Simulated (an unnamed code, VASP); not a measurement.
## Two plane-wave programs on Mg3Mn

Contents of INCAR:

```
ALGO = Normal
EDIFF = 1E-7
ENCUT = 520
GGA = PE
ISIF = 2
ISMEAR = -1
ISPIN = 2
LASPH = True
LCHARG = False
LMAXMIX = 4
LORBIT = 11
LREAL = False
LWAVE = False
MAGMOM = 4 0 0 0
NBANDS = 22
NELM = 100
PREC = Accurate
SIGMA = 0.05
```

Contents of KPOINTS:

```
k-points
0
Gamma
  9 6 5
```

POSCAR

```
Mg3Mn
1.0
    3.0319590873      0.0000000000      0.0000000000
    0.0000000000      4.8004303790      0.0000000000
    0.0000000000      0.0000000000      5.1932297148
Mn Mg
1 3
Direct
    0.0000000000      0.0000000000      0.1677160000
    0.0000000000      0.5000000000      0.8422770000
    0.5000000000      0.5000000000      0.3238520000
    0.5000000000      0.0000000000      0.6661540000
```

Contents of input.yaml:

```yaml
crystal:
  lattice:
    - [3.0319590873, 0.0, 0.0]
    - [0.0, 4.800430379, 0.0]
    - [0.0, 0.0, 5.1932297148]
  atoms:
    - { symbol: Mn, position: [0.0, 0.0, 0.167716], spin: 4.0 }
    - { symbol: Mg, position: [0.0, 0.5, 0.842277] }
    - { symbol: Mg, position: [0.5, 0.5, 0.323852] }
    - { symbol: Mg, position: [0.5, 0.0, 0.666154] }
hamiltonian:
  xc: pbe
  pseudopotentials: { kind: paw }
magnetization:
  spin_polarized: true
kpoints:
  mp_grid: { grid: [9, 6, 5] }
scf:
  occupations: { method: fermi_dirac, width: 0.05 }
output:
  forces: true
  stress: true
  eigenvalues: true
```

Change from the starting cell: volume scaled by 0.94.

Alike in both runs: task single point; functional PBE; k mesh 9 × 6 × 5; occupations fermi-dirac, width 0.05 eV; collinear spin, ferromagnetic start.

|  | VASP | unnamed code |
| --- | --- | --- |
| version | VASP 6.6.1 | unnamed code |
| potentials or method | VASP PAW PBE potentials, release 64 (Mn_pv, Mg) | unnamed-code PAW |
| plane-wave cutoff (eV) | 520 | 420 |
| valence electrons in the cell | 19 | 45 |

```csv
,VASP,unnamed code,unnamed code less VASP
gap on the k mesh at the Fermi level (eV),none,none,-
pressure (GPa),2.8,2.8,+0.07
largest component of the traceless stress (GPa),0.24,0.25,+0.013
rms of the force components (eV/Å),0.017,0.018,+0.0005
net moment per atom (μB),0.90,0.90,0.000
size of the moment on the site where the two differ most (μB),3.59,3.68,+0.085
```

Site moments also hang on the region over which each program counts them. Atom by atom the forces differ by 0.001 eV/Å (rms over components). A gap of «none» marks a metal or a gap that the smearing closes. The two sets of potentials don't hold the same shells in valence.

Time and hardware:

|  | VASP | unnamed code |
| --- | --- | --- |
| wall time | not given | 32 s |
| run on | 1 core | 2 threads |
| processor | AMD EPYC 9R45 (Zen 5) | Intel Xeon at 2.5 GHz (Skylake/Cascade Lake) |
| launch command | `mpirun -np 1 vasp_std > vasp.out` | `dft run input.yaml --threads 2 --pin off --max-ram 5120MiB --backend cpu --events-out ev --progress --plain --runs-dir out` |

Each time is that of a single run on a shared host, so it is rough. A run may also have computed things that aren't shown. The unnamed code was a development build. These times show the scale of the cost.
